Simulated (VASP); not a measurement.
# LiMg2 in VASP: further runs

Runs on LiMg2. Level: r2SCAN. Tasks: single point.

Everything below comes from runs of VASP 6.6.1. Logs are shortened: lines on timing, memory, paths and dates and some standing lists are left out, and cuts for length are marked.

## Step 1: The cell of the first run

The typed cell holds 3 atoms: a = 5.770 Å, b = 5.770 Å, c = 3.451 Å, α = 107.39°, β = 107.39°, γ = 34.79°.

## Step 2: Single point, r2SCAN

POSCAR

```
LiMg2
1.0
    5.5062399514     -1.7250893345      0.0269737886
    5.5062399514      1.7250893345      0.0269737886
   -1.0970230188      0.0000000000      3.2718621456
Li Mg
1 2
Direct
    0.5000000000      0.5000000000      0.5000000000
    0.8410358912      0.8410358912      0.8409638058
    0.1589641088      0.1589641088      0.1590361942
```

INCAR.step1

```
SYSTEM = LiMg2
PREC = Accurate ; ENCUT = 520
ISMEAR = 0 ; SIGMA = 0.1
LREAL = .FALSE. ; LASPH = .TRUE.
NELM = 100 ; NBANDS = 10
GGA = PE ; ALGO = Normal
EDIFF = 1E-4 ; LWAVE = .TRUE.
LCHARG = .FALSE.
```

INCAR.step2

```
SYSTEM = LiMg2
PREC = Accurate ; ENCUT = 520
EDIFF = 1E-7 ; ISMEAR = 0
SIGMA = 0.1 ; LREAL = .FALSE.
LASPH = .TRUE. ; NELM = 100
ALGO = Normal ; ISIF = 2
LWAVE = .FALSE. ; LCHARG = .FALSE.
METAGGA = R2SCAN ; LMIXTAU = .TRUE.
NBANDS = 10 ; ISTART = 1
```

KPOINTS

```
Automatic mesh
0
G
  12 12 12
  0 0 0
```

Potentials or basis: VASP PAW PBE potentials, release 64 (Li_sv, Mg).

Command:

```
$ cat potpaw_PBE.64/Li_sv/POTCAR potpaw_PBE.64/Mg/POTCAR > POTCAR
$ cp INCAR.step1 INCAR
$ mpirun -np 1 vasp_std > vasp.out
$ cp INCAR.step2 INCAR
$ mpirun -np 1 vasp_std > vasp.out
```

OUTCAR:

```text
SYSTEM = LiMg2
   PREC = Accurate
   ENCUT = 520
   EDIFF = 1E-7
   ISMEAR = 0
   LREAL = .FALSE.
   LASPH = .TRUE.
   NELM = 100
   ISIF = 2
   METAGGA = R2SCAN
   ISTART = 1

 ion  position               nearest neighbor table
   1  0.500  0.500  0.500-   3 2.95   3 2.95   2 2.95   2 2.95   3 2.95   2 2.95   3 2.95   2 2.95

   2  0.841  0.841  0.841-   1 2.95   1 2.95   1 2.95   1 2.95   3 3.09   3 3.09   3 3.10   3 3.10
                             3 3.33
   3  0.159  0.159  0.159-   1 2.95   1 2.95   1 2.95   1 2.95   2 3.09   2 3.09   2 3.10   2 3.10
                             2 3.33

  LATTYP: Found a base centered monoclinic cell.
 ALAT       =    11.0126120403
 B/A-ratio  =     0.3132934000
 C/A-ratio  =     0.3133566716
 COS(beta)  =    -0.3132486150

  Lattice vectors:

 A1 = (   5.5062399514,  -1.7250893345,   0.0269737886)
 A2 = (   5.5062399514,   1.7250893345,   0.0269737886)
 A3 = (  -1.0970230188,   0.0000000000,   3.2718621456)

Analysis of symmetry for initial positions (statically):
=====================================================================
 Subroutine PRICEL returns:
 Original cell was already a primitive cell.

 Routine SETGRP: Setting up the symmetry group for a
 base centered monoclinic supercell.

 Subroutine GETGRP returns: Found  4 space group operations
 (whereof  4 operations were pure point group operations)
 out of a pool of  4 trial point group operations.

The static configuration has the point symmetry C_2h.

Analysis of symmetry for dynamics (positions and initial velocities):
=====================================================================
 Subroutine PRICEL returns:
 Original cell was already a primitive cell.

 Routine SETGRP: Setting up the symmetry group for a
 base centered monoclinic supercell.

 Subroutine GETGRP returns: Found  4 space group operations
 (whereof  4 operations were pure point group operations)
 out of a pool of  4 trial point group operations.

The dynamic configuration has the point symmetry C_2h.

 Subroutine INISYM returns: Found  4 space group operations
 (whereof  4 operations are pure point group operations),
 and found     1 'primitive' translations

----------------------------------------------------------------------------------------

                                     Primitive cell

  volume of cell :      62.2593

  direct lattice vectors                    reciprocal lattice vectors
     5.506239951 -1.725089335  0.026973789     0.090657163 -0.289840062  0.030396450
     5.506239951  1.725089335  0.026973789     0.090657163  0.289840062  0.030396450
    -1.097023019  0.000000000  3.271862146    -0.001494786  0.000000000  0.305135162

  length of vectors
     5.770211365  5.770211365  3.450875455     0.305204730  0.305204730  0.305138823

  position of ions in fractional coordinates (direct lattice)
     0.500000000  0.500000000  0.500000000
     0.841035891  0.841035891  0.840963806
     0.158964109  0.158964109  0.159036194

  ion indices of the primitive-cell ions
   primitive index   ion index
                 1           1
                 2           2
                 3           3

----------------------------------------------------------------------------------------

 KPOINTS: Automatic mesh

Automatic generation of k-mesh.
 Grid dimensions read from file:
 generate k-points for:   12   12   12

 Generating k-lattice:

  Cartesian coordinates                     Fractional coordinates (reciprocal lattice)
     0.007554764 -0.024153339  0.002533038     0.083333333  0.000000000  0.000000000
     0.007554764  0.024153339  0.002533038     0.000000000  0.083333333  0.000000000
    -0.000124566  0.000000000  0.025427930     0.000000000  0.000000000  0.083333333

  Length of vectors
     0.025433727  0.025433727  0.025428235

  Shift w.r.t. Gamma in fractional coordinates (k-lattice)
     0.000000000  0.000000000  0.000000000

 Subroutine IBZKPT returns following result:
 ===========================================

 Found    476 irreducible k-points:

 Following reciprocal coordinates:
            Coordinates               Weight
  0.000000  0.000000  0.000000      1.000000
  0.083333  0.000000  0.000000      4.000000
  0.166667  0.000000  0.000000      4.000000
  0.250000 -0.000000 -0.000000      4.000000
  0.333333  0.000000  0.000000      4.000000
  0.416667  0.000000 -0.000000      4.000000
[... 16 lines left out ...]
  0.500000  0.166667  0.000000      4.000000
 -0.416667  0.166667  0.000000      4.000000
 [... further k-points ...]
   k-points           NKPTS =    476   k-points in BZ     NKDIM =    476   number of bands    NBANDS=     10
   number of dos      NEDOS =    301   number of ions     NIONS =      3
   total plane-waves  NPLWV =  64512
   dimension x,y,z NGX =    48 NGY =   48 NGZ =   28
   dimension x,y,z NGXF=    96 NGYF=   96 NGZF=   56
   ions per type =               1   2
   NGX,Y,Z   is equivalent  to a cutoff of  13.83, 13.83, 13.49 a.u.
   NGXF,Y,Z  is equivalent  to a cutoff of  27.66, 27.66, 26.98 a.u.
 SYSTEM =  LiMg2
   PREC   = accura    normal or accurate (medium, high low for compatibility)
   ISTART =      1    job   : 0-new  1-cont  2-samecut
   ICHARG =      0    charge: 1-file 2-atom 10-const
   ISPIN  =      1    spin polarized calculation?
   LNONCOLLINEAR =      F non collinear calculations
   LSORBIT =      F    spin-orbit coupling
   LASPH  =      T    aspherical Exc in radial PAW
   ENCUT  =  520.0 eV  38.22 Ry    6.18 a.u.  10.73 10.73  6.42*2*pi/ulx,y,z
   NELM   =    100;   NELMIN=  2; NELMDL=  0     # of ELM steps
   EDIFF  = 0.1E-06   stopping-criterion for ELM
   LREAL  =      F    real-space projection
   EDIFFG = 0.1E-05   stopping-criterion for IOM
   NSW    =      0    number of steps for IOM
   IBRION =     -1    ionic relax: 0-MD 1-quasi-New 2-CG
   NFREE  =      0    steps in history (QN), initial steepest desc. (CG)
   ISIF   =      2    stress and relaxation
   ISYM   =      2    0-nonsym 1-usesym 2-fastsym
   POTIM  = 0.5000    time-step for ionic-motion
   TEBEG  =    0.0;   TEEND  =   0.0 temperature during run
   PSTRESS=    0.0 pullay stress
   NELECT =       7.0000    total number of electrons
   NUPDOWN=      -1.0000    fix difference up-down
   EMIN   =  10.00;   EMAX   =-10.00  energy-range for DOS
   EFERMI =   0.00;   METHOD = LEGACY
   ISMEAR =     0;   SIGMA  =   0.10  broadening in eV -4-tet -1-fermi 0-gaus
   EFERMI_NEDOS =   21; number of points for ismear=-14 and -15
   IALGO  =     38    algorithm
   IMIX   =      4    mixing-type and parameters
     AMIX     =   0.40;   BMIX     =  1.00
     AMIX_MAG =   1.60;   BMIX_MAG =  1.00
  volume/ion in A,a.u.               =      20.75       140.05
  Fermi-wavevector in a.u.,A,eV,Ry     =   0.790144  1.493155  8.494483  0.624327
  Thomas-Fermi vector in A             =   1.895426
   LORBIT       =      0    0 simple, 1 ext, 2 COOP (PROOUT), +10 PAW based schemes
   METAGGA = R2SCAN    functional components
   LHFCALC =     F    Hartree Fock is set to
   AEXX    =    0.0000 exact exchange contribution
   IVDW    =     0    specifies the selected vdW correction
   LEPSILON=     F    determine dielectric tensor
   LRPA    =     F    only Hartree local field effects (RPA)
 non-spin polarized calculation
 Gauss-broadening in eV      SIGMA  =   0.10
  energy-cutoff  :      520.00
  volume of cell :       62.26
 maximum number of plane-waves:      1720
 NGX is ok and might be reduce to    48
   NGX = 21   NGY = 21   NGZ = 13

 number of electron       7.0000000 magnetization

 Free energy of the ion-electron system (eV)
  ---------------------------------------------------
  ext. energy  EPLUGINS =         0.00000000
  ---------------------------------------------------
  free energy    TOTEN  =       -10.87300468 eV

  energy without entropy =      -10.86925783  energy(sigma->0) =      -10.87113125

 E-fermi :   2.1288     XC(G=0):  -8.7809

 val. band max:        2.1251549284   @ k =  -0.2500   0.1667   0.2500
 cond. band min:       2.1344365067   @ k =  -0.4167   0.0833   0.5000
 fundamental gap:      0.0092815783
 Fermi energy:         2.1288369539

 k-point     1 :       0.0000    0.0000    0.0000
  band No.  band energies     occupation
      1     -45.5729      2.00000
      2      -4.4175      2.00000
      3       0.9029      2.00000
      4       1.3404      2.00000
      5       8.5252      0.00000
      6       8.5299      0.00000
      7       8.6138      0.00000
      8       8.8041      0.00000
      9       8.8095      0.00000
     10       9.7776      0.00000

 k-point     2 :       0.0833    0.0000    0.0000
  band No.  band energies     occupation
      1     -45.5728      2.00000
      2      -4.3205      2.00000
      3       0.7295      2.00000
      4       1.6807      2.00000
      5       6.9997      0.00000
      6       7.5605      0.00000
      7       8.5009      0.00000
      8       9.0126      0.00000
      9       9.7892      0.00000
     10      10.8091      0.00000

 k-point     3 :       0.1667    0.0000    0.0000
  band No.  band energies     occupation
      1     -45.5725      2.00000
      2      -4.0302      2.00000
      3       0.5860      2.00000
      4       2.2949      0.01888
      5       5.2414      0.00000
      6       6.2636      0.00000
      7       8.5810      0.00000
      8       9.4846      0.00000
      9      10.3315      0.00000
     10      11.8802      0.00000
[... 248 lines left out ...]
 k-point    23 :       0.5000    0.1667    0.0000
  band No.  band energies     occupation
      1     -45.5716      2.00000
      2      -2.4861      2.00000
      3      -0.4866      2.00000
      4       1.3526      2.00000
      5       5.1782      0.00000
      6       6.5638      0.00000
      7       8.7285      0.00000
      8       8.8236      0.00000
      9      10.4751      0.00000
     10      12.2546      0.00000

 k-point    24 :      -0.4167    0.1667    0.0000
  band No.  band energies     occupation
      1     -45.5713      2.00000
      2      -1.5882      2.00000
      3      -0.3519      2.00000
      4       0.3632      2.00000
      5       4.3557      0.00000
      6       6.7536      0.00000
      7       8.0865      0.00000
      8       9.4876      0.00000
      9      10.9286      0.00000
     10      12.2338      0.00000

 [... further k-points ...]

------------------------ aborting loop because EDIFF is reached ----------------------------------------

  FORCE on cell =-STRESS in cart. coord.  units (eV):
  Direction    XX          YY          ZZ          XY          YZ          ZX
  --------------------------------------------------------------------------------------
  -------------------------------------------------------------------------------------
  Total       -0.1069119     -0.1344068     -0.1379538      0.0000000      0.0000000      0.0046455
  in kB       -2.7512634     -3.4588141     -3.5500923      0.0000000      0.0000000      0.1195472
  external PRESSURE =      -3.2533900 kB  Pullay stress =       0.0000000 kB

 VOLUME and BASIS-vectors are now :
 -----------------------------------------------------------------------------
  energy-cutoff  :      520.00
  volume of cell :       62.26
      direct lattice vectors                 reciprocal lattice vectors
     5.506239951 -1.725089335  0.026973789     0.090657163 -0.289840062  0.030396450
     5.506239951  1.725089335  0.026973789     0.090657163  0.289840062  0.030396450
    -1.097023019  0.000000000  3.271862146    -0.001494786  0.000000000  0.305135162

 POSITION                                       TOTAL-FORCE (eV/Angst)
 -----------------------------------------------------------------------------------
      4.95773      0.00000      1.66290        -0.000000     -0.000000      0.000000
      8.33933      0.00000      2.79689        -0.002129      0.000000      0.000246
      1.57612      0.00000      0.52892         0.002129      0.000000     -0.000246
 -----------------------------------------------------------------------------------
    total drift:                               -0.000000     -0.000000     -0.000000

  FREE ENERGIE OF THE ION-ELECTRON SYSTEM (eV)
  ---------------------------------------------------
  free  energy   TOTEN  =       -10.8730046810 eV

  energy  without entropy=      -10.8692578280  energy(sigma->0) =      -10.87113125
```

It took 30 min on 1 thread of AMD EPYC 9R45 (Zen 5), shared host; peak memory 0.47 GiB.

What came out:

| Property | Result |
| --- | --- |
| Free energy | -10.8730 eV |
| Band gap on the k mesh | zero (an odd number of electrons rules out a gap without spin polarisation) |

Forces on the atoms (eV/Å):
```
Li   0.000  0.000  0.000
Mg  -0.002  0.000  0.000
Mg   0.002  0.000  0.000
```

Levels at points of the mesh, in eV from the Fermi level:
```csv
k point,band 2,band 3,band 4,band 5,band 6,band 7
"(0.00, 0.00, 0.00)",-6.55,-1.23,-0.79,6.40,6.40,6.48
"(0.50, 0.00, 0.00)",-3.38,-2.80,-0.99,0.78,4.72,5.64
"(0.50, 0.50, 0.00)",-5.70,-4.47,4.98,5.23,5.23,5.44
"(0.00, 0.00, 0.50)",-3.38,-2.80,-0.99,0.78,4.72,5.63
"(0.50, 0.00, 0.50)",-0.94,0.35,0.46,0.51,1.18,2.16
"(0.50, 0.50, 0.50)",-3.38,-2.80,-0.99,0.77,4.72,5.64
```

Caveat: the cutoff is under 1.25 times the usual one of these potentials, so pressure, stress and relaxed cells hold a basis-set (Pulay) error; the PAW data sets were made with another functional, which shifts forces and pressure a little.

(Continued in part 2 of 2.)

The gap in the log of VASP goes by the Fermi energy; the results here count the filled bands.